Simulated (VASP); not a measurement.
# CaF2 (fluorite): cell size against the level of theory, part 2 of 2

Which functional gives the lattice of CaF2 (fluorite) as experiment finds it, and is a dearer one worth its cost? LASPH is on for some levels and off for others; the table marks which. The start is a cell from a database of measured crystal structures.

VASP 6.6.1, plane waves and PAW; the level of theory is named at each step.

So far. Step 2 (Relaxation with PBE): It ends with forces that vanish by symmetry and a pressure of -0.01 GPa. The volume lies +2.9 % from that of the database's start. The conventional cell has a = 5.516 Å.

### Step 3. Relaxation with LDA

This step: LDA; plane waves and PAW (Ca_sv, F) (VASP 6.6.1).

LDA, the lowest rung, knows the local density alone.

File INCAR:

```
SYSTEM = CaF2
PREC = Accurate
ENCUT = 560
EDIFF = 1E-06
NELM = 100
ISMEAR = -1
SIGMA = 0.05
LREAL = .FALSE.
ALGO = Normal
GGA = CA
NBANDS = 18
LORBIT = 11
LWAVE = .FALSE.
LCHARG = .FALSE.
KPAR = 2
IBRION = 2
NSW = 60
ISIF = 3
EDIFFG = -0.01
```

File POSCAR:

```
CaF2
1.0
    0.0000000000      2.7316045000      2.7316045000
    2.7316045000      0.0000000000      2.7316045000
    2.7316045000      2.7316045000      0.0000000000
Ca F
1 2
Direct
    0.0000000000      0.0000000000      0.0000000000
    0.2500000000      0.2500000000      0.2500000000
    0.7500000000      0.7500000000      0.7500000000
```

File KPOINTS:

```
Automatic mesh
0
Gamma
6 6 6
0 0 0
```

PAW data sets: Ca_sv and F (PBE family, release 64).

On the command line:

```
$ mpirun -np 2 vasp_std
```

What it wrote:

```text
[banner, memory and clock lines left out]
running    2 mpi-ranks, on    1 nodes
 distrk:  each k-point on    1 cores,    2 groups
 distr:  one band on    1 cores,    1 groups

 POSCAR found type information on POSCAR CaF
 POSCAR found :  2 types and       3 ions
|                                                                             |
|               ----> ADVICE to this user running VASP <----                  |
|                                                                             |
|     You enforced a specific xc type in the INCAR file but a different       |
|     [... a line on the potential file left out ...]
|     I HOPE YOU KNOW WHAT YOU ARE DOING!                                     |
|                                                                             |

 LDA part: xc-table for (Slater(with rela. corr.)+CA(PZ))
 , standard interpolation
 POSCAR, INCAR and KPOINTS ok, starting setup
 FFT: planning ... GRIDC
 FFT: planning ... GRID_SOFT
 FFT: planning ... GRID
 WAVECAR not read
 entering main loop
       N       E                     dE             d eps       ncg     rms          rms(c)
DAV:   1     0.220096233076E+03    0.22010E+03   -0.14100E+04   576   0.144E+03
DAV:   2    -0.924597824514E+01   -0.22934E+03   -0.22420E+03   708   0.367E+02
DAV:   3    -0.198349641940E+02   -0.10589E+02   -0.10560E+02   620   0.848E+01
DAV:   4    -0.201853276063E+02   -0.35036E+00   -0.35011E+00   976   0.121E+01
DAV:   5    -0.201875058031E+02   -0.21782E-02   -0.21780E-02   636   0.969E-01    0.719E+00
DAV:   6    -0.191476289260E+02    0.10399E+01   -0.46757E+00   604   0.152E+01    0.308E+00
DAV:   7    -0.191074182115E+02    0.40211E-01   -0.13627E-01   670   0.358E+00    0.165E+00
DAV:   8    -0.190892446884E+02    0.18174E-01   -0.31700E-02   852   0.195E+00    0.155E-01
DAV:   9    -0.190900494191E+02   -0.80473E-03   -0.39397E-03   772   0.408E-01    0.111E-01
DAV:  10    -0.190901809717E+02   -0.13155E-03   -0.67631E-04   654   0.256E-01    0.164E-02
DAV:  11    -0.190901824106E+02   -0.14389E-05   -0.34224E-05   676   0.606E-02    0.433E-03
DAV:  12    -0.190901826490E+02   -0.23839E-06   -0.21408E-06   652   0.125E-02
   1 F= -.19090183E+02 E0= -.19090183E+02  d E =-.190902E+02
 curvature:   0.00 expect dE= 0.000E+00 dE for cont linesearch  0.000E+00
 trial: gam= 0.00000 g(F)=  0.205E-47 g(S)=  0.117E+00 ort = 0.000E+00 (trialstep = 0.100E+01)
 search vector abs. value=  0.117E+00
 bond charge predicted
       N       E                     dE             d eps       ncg     rms          rms(c)
DAV:   1    -0.204963673634E+02   -0.14062E+01   -0.29170E+01   674   0.511E+01    0.894E+00
DAV:   2    -0.192751796227E+02    0.12212E+01   -0.54968E+00   580   0.183E+01    0.228E+00
DAV:   3    -0.191585210239E+02    0.11666E+00   -0.25998E-01   854   0.589E+00    0.941E-01
DAV:   4    -0.191431383668E+02    0.15383E-01   -0.11561E-01   880   0.255E+00    0.325E-01
DAV:   5    -0.191436229028E+02   -0.48454E-03   -0.17735E-03   658   0.401E-01    0.296E-01
DAV:   6    -0.191465847334E+02   -0.29618E-02   -0.52958E-03   936   0.438E-01    0.772E-02
DAV:   7    -0.191466220329E+02   -0.37299E-04   -0.10541E-04   684   0.129E-01    0.314E-02
DAV:   8    -0.191466471698E+02   -0.25137E-04   -0.42490E-05   802   0.736E-02    0.437E-03
DAV:   9    -0.191466472604E+02   -0.90677E-07   -0.18928E-06   584   0.142E-02
   2 F= -.19146647E+02 E0= -.19146647E+02  d E =-.564646E-01
 trial-energy change:   -0.056465  1 .order   -0.053792   -0.117371    0.009787
 step:   0.9311(harm=  0.9230)  dis= 0.00000  next Energy=   -19.146983 (dE=-0.568E-01)
 bond charge predicted
       N       E                     dE             d eps       ncg     rms          rms(c)
DAV:   1    -0.191533042295E+02   -0.66571E-02   -0.13986E-01   694   0.357E+00    0.608E-01
DAV:   2    -0.191476139674E+02    0.56903E-02   -0.25372E-02   632   0.124E+00    0.157E-01
DAV:   3    -0.191470373183E+02    0.57665E-03   -0.11410E-03   816   0.399E-01    0.647E-02
DAV:   4    -0.191469619610E+02    0.75357E-04   -0.60958E-04   896   0.181E-01    0.235E-02
DAV:   5    -0.191469633795E+02   -0.14185E-05   -0.86115E-06   642   0.274E-02    0.229E-02
DAV:   6    -0.191469796525E+02   -0.16273E-04   -0.24413E-05   958   0.288E-02    0.106E-02
DAV:   7    -0.191469798931E+02   -0.24054E-06   -0.37109E-06   704   0.230E-02
   3 F= -.19146980E+02 E0= -.19146980E+02  d E =-.567972E-01
 curvature:  -0.46 expect dE=-0.589E-05 dE for cont linesearch -0.589E-05
 trial: gam=-0.01037 g(F)=  0.486E-50 g(S)=  0.129E-04 ort = 0.123E-02 (trialstep = 0.986E+00)
 search vector abs. value=  0.152E-08
 reached required accuracy - stopping structural energy minimisation
```

Run time: 7.4 s. Hardware: 2 MPI ranks of Intel Xeon 6975P-C (Granite Rapids), shared host; peak memory 0.3 GiB.

From OUTCAR (step 3):

```text
The static configuration has the point symmetry O_h .

 Found     16 irreducible k-points:

   NELECT =      24.0000    total number of electrons

 E-fermi :   0.0401

 k-point     1 :       0.0000    0.0000    0.0000
  band No.  band energies     occupation
    ...
      8      -3.4123      2.00000
      9      -3.4123      2.00000
     10      -1.2783      2.00000
     11      -1.2783      2.00000
     12      -1.2783      2.00000
     13       6.3256      0.00000
     14       8.2728      0.00000
     15       8.2728      0.00000
     16      10.7376      0.00000
     17      10.7376      0.00000
    ...

 k-point     2 :       0.1667    0.0000    0.0000
  band No.  band energies     occupation
    ...
      8      -3.2714      2.00000
      9      -3.1453      2.00000
     10      -1.6169      2.00000
     11      -1.4177      2.00000
     12      -1.4177      2.00000
     13       7.0253      0.00000
     14       8.3434      0.00000
     15       8.3434      0.00000
     16      10.4644      0.00000
     17      10.6525      0.00000
    ...

  Total       -0.0163536     -0.0163536     -0.0163536     -0.0000000      0.0000000      0.0000000
  in kB       -0.6899683     -0.6899683     -0.6899683     -0.0000000      0.0000000      0.0000000
  external PRESSURE =      -0.6899683 kB  Pullay stress =       0.0000000 kB

  energy-cutoff  :      560.00
  volume of cell :       37.97
      direct lattice vectors                 reciprocal lattice vectors
     0.000000000  2.667807953  2.667807953    -0.187419788  0.187419788  0.187419788
     2.667807953  0.000000000  2.667807953     0.187419788 -0.187419788  0.187419788
     2.667807953  2.667807953 -0.000000000     0.187419788  0.187419788 -0.187419788

 POSITION                                       TOTAL-FORCE (eV/Angst)
 -----------------------------------------------------------------------------------
      0.00000      0.00000      0.00000        -0.000000      0.000000      0.000000
      1.33390      1.33390      1.33390         0.000000      0.000000      0.000000
      4.00171      4.00171      4.00171        -0.000000     -0.000000     -0.000000
 -----------------------------------------------------------------------------------
    total drift:                                0.000000     -0.000000      0.000000

  FREE ENERGIE OF THE ION-ELECTRON SYSTEM (eV)
  ---------------------------------------------------
  free  energy   TOTEN  =       -19.1469798931 eV

  energy  without entropy=      -19.1469798930  energy(sigma->0) =      -19.14697989

 total charge
# of ion       s       p       d       tot
------------------------------------------
    1        2.026   5.873   0.259   8.157
    2        1.721   4.375   0.000   6.095
    3        1.721   4.375   0.000   6.095
--------------------------------------------------
tot          5.467  14.622   0.259  20.348

[... 8 parts as in an earlier step ...]

[... 5 further parts left out ...]
```

The PAW data sets were made with PBE, though LDA sets exist; this is a small mismatch.

Step by step:

| step | energy less that of the first step (eV) | largest force (eV/Å) | pressure (GPa) | volume (Å³) |
| --- | --- | --- | --- | --- |
| 1 | 0.0000 | 0.0000 | -6.13 | 40.76 |
| 2 | -0.0565 | 0.0000 | 0.55 | 37.77 |
| 3 | -0.0568 | 0.0000 | -0.07 | 37.97 |

| conventional cell, symmetrised | before | after | change |
| --- | --- | --- | --- |
| a (Å) | 5.463 | 5.336 | -2.3 % |
| b (Å) | 5.463 | 5.336 | -2.3 % |
| c (Å) | 5.463 | 5.336 | -2.3 % |
| volume (Å³/atom) | 13.59 | 12.66 | -6.8 % |

The relaxed structure:

```xyz
3
Lattice="0.0000 2.6678 2.6678 2.6678 0.0000 2.6678 2.6678 2.6678 0.0000" Properties=species:S:1:pos:R:3 pbc="T T T"
Ca    0.0000    0.0000    0.0000
F     1.3339    1.3339    1.3339
F     4.0017    4.0017    4.0017
```

This step gave:

```
free energy (TOTEN)            : -19.15 eV
Fermi energy                   : 0.0401 eV
pressure                       : -0.06900 GPa
gap on the k-mesh              : 7.332 eV
least direct gap on the k-mesh : 7.604 eV
```

It ends at 12.66 Å³/atom, -6.8 % from the start, with -0.07 GPa left. The conventional cell has a = 5.336 Å.

### Step 4. Relaxation with r2SCAN

This step: r2SCAN; plane waves and PAW (Ca_sv, F) (VASP 6.6.1).

r2SCAN adds the kinetic-energy density, costs more than a GGA and is run with LASPH.

INCAR, as its differences from that of step 3:

```diff
@@ -9,3 +9,4 @@
 ALGO = Normal
-GGA = CA
+METAGGA = R2SCAN
+LASPH = .TRUE.
 NBANDS = 18
```

POSCAR is that of step 3.

KPOINTS is that of step 3.

On the command line:

```
$ mpirun -np 2 vasp_std
```

What it wrote:

```text
[banner, memory and clock lines left out]
running    2 mpi-ranks, on    1 nodes
[...]
[... a notice as in an earlier step ...]

 LDA part: xc-table for (None), standard interpolation
 POSCAR, INCAR and KPOINTS ok, starting setup
[...]
entering main loop
       N       E                     dE             d eps       ncg     rms          rms(c)
DAV:   1     0.218035436148E+03    0.21804E+03   -0.14404E+04   576   0.147E+03
DAV:   2    -0.222836215420E+02   -0.24032E+03   -0.23491E+03   704   0.382E+02
DAV:   3    -0.333553869356E+02   -0.11072E+02   -0.11040E+02   626   0.883E+01
DAV:   4    -0.337631856318E+02   -0.40780E+00   -0.40734E+00   990   0.129E+01
[...]
DAV:  12    -0.259520996255E+02    0.39743E-04   -0.20546E-04   694   0.116E-01    0.460E-03
DAV:  13    -0.259520996428E+02   -0.17223E-07   -0.10736E-05   710   0.275E-02    0.448E-03
DAV:  14    -0.259520989799E+02    0.66290E-06   -0.13224E-06   362   0.886E-03
   1 F= -.25952099E+02 E0= -.25952099E+02  d E =-.259521E+02
[...]
N       E                     dE             d eps       ncg     rms          rms(c)
DAV:   1    -0.259648671658E+02   -0.12768E-01   -0.28377E-01   652   0.518E+00    0.833E-01
DAV:   2    -0.259538050672E+02    0.11062E-01   -0.43737E-02   612   0.166E+00    0.220E-01
DAV:   3    -0.259527492733E+02    0.10558E-02   -0.17116E-03   782   0.466E-01    0.878E-02
DAV:   4    -0.259525734278E+02    0.17585E-03   -0.94450E-04   904   0.256E-01    0.251E-02
DAV:   5    -0.259525745929E+02   -0.11651E-05   -0.12417E-05   638   0.352E-02    0.243E-02
DAV:   6    -0.259526022204E+02   -0.27628E-04   -0.16064E-05   868   0.411E-02    0.735E-03
DAV:   7    -0.259526121599E+02   -0.99395E-05   -0.66173E-06   914   0.133E-02    0.435E-03
DAV:   8    -0.259526139400E+02   -0.17801E-05   -0.13403E-07   320   0.304E-03    0.269E-03
DAV:   9    -0.259526140919E+02   -0.15190E-06   -0.20123E-07   294   0.382E-03
   2 F= -.25952614E+02 E0= -.25952614E+02  d E =-.515112E-03
 trial-energy change:   -0.000515  1 .order   -0.000521   -0.001158    0.000117
 step:   0.9062(harm=  0.9085)  dis= 0.00000  next Energy=   -25.952620 (dE=-0.521E-03)
 reached required accuracy - stopping structural energy minimisation
```

Elapsed: 29 s, on 2 MPI ranks; peak memory 0.33 GiB.

Parts of OUTCAR (step 4):

```text
  Total        0.0156006      0.0156006      0.0156006     -0.0000000      0.0000000      0.0000000
  in kB        0.6177586      0.6177586      0.6177586     -0.0000000      0.0000000      0.0000000
  external PRESSURE =       0.6177586 kB  Pullay stress =       0.0000000 kB

 POSITION                                       TOTAL-FORCE (eV/Angst)
 -----------------------------------------------------------------------------------
      2.72480      2.72480      5.44960        -0.000000      0.000000     -0.000000
      1.36240      1.36240      1.36240        -0.000000      0.000000     -0.000000
      4.08720      4.08720      4.08720         0.000000     -0.000000      0.000000
 -----------------------------------------------------------------------------------
    total drift:                                0.000000     -0.000000      0.000000

  FREE ENERGIE OF THE ION-ELECTRON SYSTEM (eV)
  ---------------------------------------------------
  free  energy   TOTEN  =       -25.9526140919 eV

  energy  without entropy=      -25.9526140919  energy(sigma->0) =      -25.95261409

[... 2 parts as in an earlier step ...]

[... 2 further parts left out ...]
[key lines of the parts left out:]
E-fermi :  -0.3862
```

The PAW data sets were made with PBE, which is usual practice but a small mismatch for other functionals.

The steps of the relaxation:

| step | energy less that of the first step (eV) | largest force (eV/Å) | pressure (GPa) | volume (Å³) |
| --- | --- | --- | --- | --- |
| 1 | 0.0000 | 0.0000 | -0.61 | 40.76 |
| 2 | -0.0005 | 0.0000 | 0.06 | 40.46 |

| conventional cell, symmetrised | before | after | change |
| --- | --- | --- | --- |
| a (Å) | 5.463 | 5.450 | -0.2 % |
| b (Å) | 5.463 | 5.450 | -0.2 % |
| c (Å) | 5.463 | 5.450 | -0.2 % |
| volume (Å³/atom) | 13.59 | 13.49 | -0.7 % |

The relaxed structure:

```xyz
3
Lattice="0.0000 2.7248 2.7248 2.7248 0.0000 2.7248 2.7248 2.7248 0.0000" Properties=species:S:1:pos:R:3 pbc="T T T"
Ca    0.0000    0.0000    0.0000
F     1.3624    1.3624    1.3624
F     4.0872    4.0872    4.0872
```

It ends at 13.49 Å³/atom, -0.7 % from the start, with 0.06 GPa left. The conventional cell has a = 5.450 Å.

### Step 5. Relaxation with PBE + D3(BJ)

This step: PBE with D3(BJ); plane waves and PAW (Ca_sv, F) (VASP 6.6.1).

A dispersion term adds the long-range attraction that semilocal functionals lack. D3 with Becke-Johnson damping keeps a finite attraction at short range.

INCAR, as its differences from that of step 4:

```diff
@@ -9,4 +9,4 @@
 ALGO = Normal
-METAGGA = R2SCAN
-LASPH = .TRUE.
+GGA = PE
+IVDW = 12
 NBANDS = 18
```

POSCAR is that of step 4.

KPOINTS is that of step 4.

On the command line:

```
$ mpirun -np 2 vasp_std
```

What it wrote:

```text
[... set-up lines as in an earlier step ...]
 entering main loop
       N       E                     dE             d eps       ncg     rms          rms(c)
[... 13 cycles as in an earlier step ...]
   1 F= -.17800092E+02 E0= -.17800092E+02  d E =-.178001E+02
[...]
N       E                     dE             d eps       ncg     rms          rms(c)
DAV:   1    -0.173491845179E+02   -0.18414E-01   -0.31662E-01   690   0.532E+00    0.915E-01
DAV:   2    -0.173363923710E+02    0.12792E-01   -0.56869E-02   636   0.183E+00    0.235E-01
DAV:   3    -0.173351600343E+02    0.12323E-02   -0.23403E-03   866   0.557E-01    0.968E-02
DAV:   4    -0.173349796857E+02    0.18035E-03   -0.11963E-03   910   0.260E-01    0.321E-02
DAV:   5    -0.173349826352E+02   -0.29495E-05   -0.17010E-05   636   0.391E-02    0.311E-02
DAV:   6    -0.173350091352E+02   -0.26500E-04   -0.56512E-05   968   0.388E-02    0.136E-02
DAV:   7    -0.173350059362E+02    0.31990E-05   -0.47122E-06   688   0.256E-02    0.477E-03
DAV:   8    -0.173350052224E+02    0.71380E-06   -0.83885E-07   482   0.100E-02
   2 F= -.17800561E+02 E0= -.17800561E+02  d E =-.468717E-03
 trial-energy change:   -0.000469  1 .order   -0.000557   -0.001321    0.000206
 step:   0.8117(harm=  0.8649)  dis= 0.00000  next Energy=   -17.800581 (dE=-0.489E-03)
 reached required accuracy - stopping structural energy minimisation
```

Run time: 6.4 s. Hardware: 2 MPI ranks; peak memory 0.34 GiB; 12 s of CPU time.

OUTCAR, selected parts (step 5):

```text
 Edisp (eV)   -0.46932

 Edisp (eV)   -0.46556

  Total      -0.02585    -0.02585    -0.02585    -0.00000     0.00000    -0.00000
  in kB      -1.00794    -1.00794    -1.00794    -0.00000     0.00000    -0.00000
  external pressure =       -1.01 kB  Pullay stress =        0.00 kB

 POSITION                                       TOTAL-FORCE (eV/Angst)
 -----------------------------------------------------------------------------------
      0.00000      0.00000      0.00000         0.000000     -0.000000      0.000000
      1.36944      1.36944      1.36944        -0.000000     -0.000000     -0.000000
      4.10831      4.10831      4.10831         0.000000      0.000000      0.000000
 -----------------------------------------------------------------------------------
    total drift:                                0.000000     -0.000000      0.000000

  FREE ENERGIE OF THE ION-ELECTRON SYSTEM (eV)
  ---------------------------------------------------
  free  energy   TOTEN  =       -17.8005609999 eV

  energy  without entropy=      -17.8005609998  energy(sigma->0) =      -17.80056100

[... 2 parts as in an earlier step ...]

[... 2 further parts left out ...]
[key lines of the parts left out:]
E-fermi :   0.0527
```

Relaxation path:

| step | energy less that of the first step (eV) | largest force (eV/Å) | pressure (GPa) | volume (Å³) |
| --- | --- | --- | --- | --- |
| 1 | 0.0000 | 0.0000 | 0.65 | 40.76 |
| 2 | -0.0005 | 0.0000 | -0.10 | 41.09 |

| conventional cell, symmetrised | before | after | change |
| --- | --- | --- | --- |
| a (Å) | 5.463 | 5.478 | +0.3 % |
| b (Å) | 5.463 | 5.478 | +0.3 % |
| c (Å) | 5.463 | 5.478 | +0.3 % |
| volume (Å³/atom) | 13.59 | 13.70 | +0.8 % |

Final coordinates:

```xyz
3
Lattice="0.0000 2.7389 2.7389 2.7389 0.0000 2.7389 2.7389 2.7389 0.0000" Properties=species:S:1:pos:R:3 pbc="T T T"
Ca    0.0000    0.0000    0.0000
F     1.3694    1.3694    1.3694
F     4.1083    4.1083    4.1083
```

It ends at 13.70 Å³/atom, +0.8 % from the start, with -0.10 GPa left. The conventional cell has a = 5.478 Å. Against plain PBE, the dispersion term moves a by -0.7 %.

### Step 6. The cells as a table

This step: relaxed cells at several levels; plane waves and PAW (VASP 6.6.1).

Derived from the runs above.

Lengths are those of the conventional cell; cost is the wall time of each run, as given at its step, times its ranks, without the set-up around it; LASPH differs between rows, which moves results and costs too. Results by level, by row:

| level | volume (Å³/atom) | change from the start (%) | a (Å) | cost (core minutes) | LASPH |
| --- | --- | --- | --- | --- | --- |
| PBE | 13.99 | 2.9 | 5.516 | 0.28 | off |
| LDA | 12.66 | -6.8 | 5.336 | 0.247 | off |
| r2SCAN | 13.49 | -0.7 | 5.45 | 0.967 | on |
| PBE + D3(BJ) | 13.7 | 0.8 | 5.478 | 0.213 | off |

### Step 7. Summary of results

- volume, PBE: 13.99 Å³/atom
- volume, LDA: 12.66 Å³/atom
- volume, r2SCAN: 13.49 Å³/atom
- volume, PBE + D3(BJ): 13.70 Å³/atom

In words: For CaF2 (fluorite) the levels give volumes between 12.66 Å³/atom (LDA) and 13.99 Å³/atom (PBE), a spread of 10.5 %, while the cost of the finished runs spans a factor of 4.5. Against the volume of the start, a cell from experiment, r2SCAN comes nearest (-0.7 %) and LDA lies farthest (-6.8 %); thermal expansion is in that cell alone. Within 2 % of it: r2SCAN and PBE + D3(BJ). The costs hold the number of ionic steps as well as the price of the functional. Adding D3(BJ) to PBE changes the volume by -2.1 % (a by -0.7 %). Within 0.02 Å all end in space group Fm-3m; the runs can't lower the symmetry of the start. LASPH is on for some levels and off for others, so differences between them are not the functional's alone. Each is a single relaxation on the plane waves of the start cell, so larger changes of volume carry a basis-set error that was not tested here. Zero-point and thermal expansion are not included.

[Lines on the potential files, build, host, timing and source positions are cut from VASP's logs without a mark.]

[Logs are printed without paths, hosts, clocks, repeated set-up lines and the standing remarks that a program may print on its own settings, such as how far it seeks lower states.]

[Hosts, paths, dates, database ids (printed as entryN), source tags and the programs' standing remarks are cut or masked in the printed files.]

[A measured line is paired with the nearest computed mode of its activity, which favours agreement.]

[In band tables of VASP the shares of atoms and orbitals are scaled to a sum of 1 inside the atoms' spheres.]
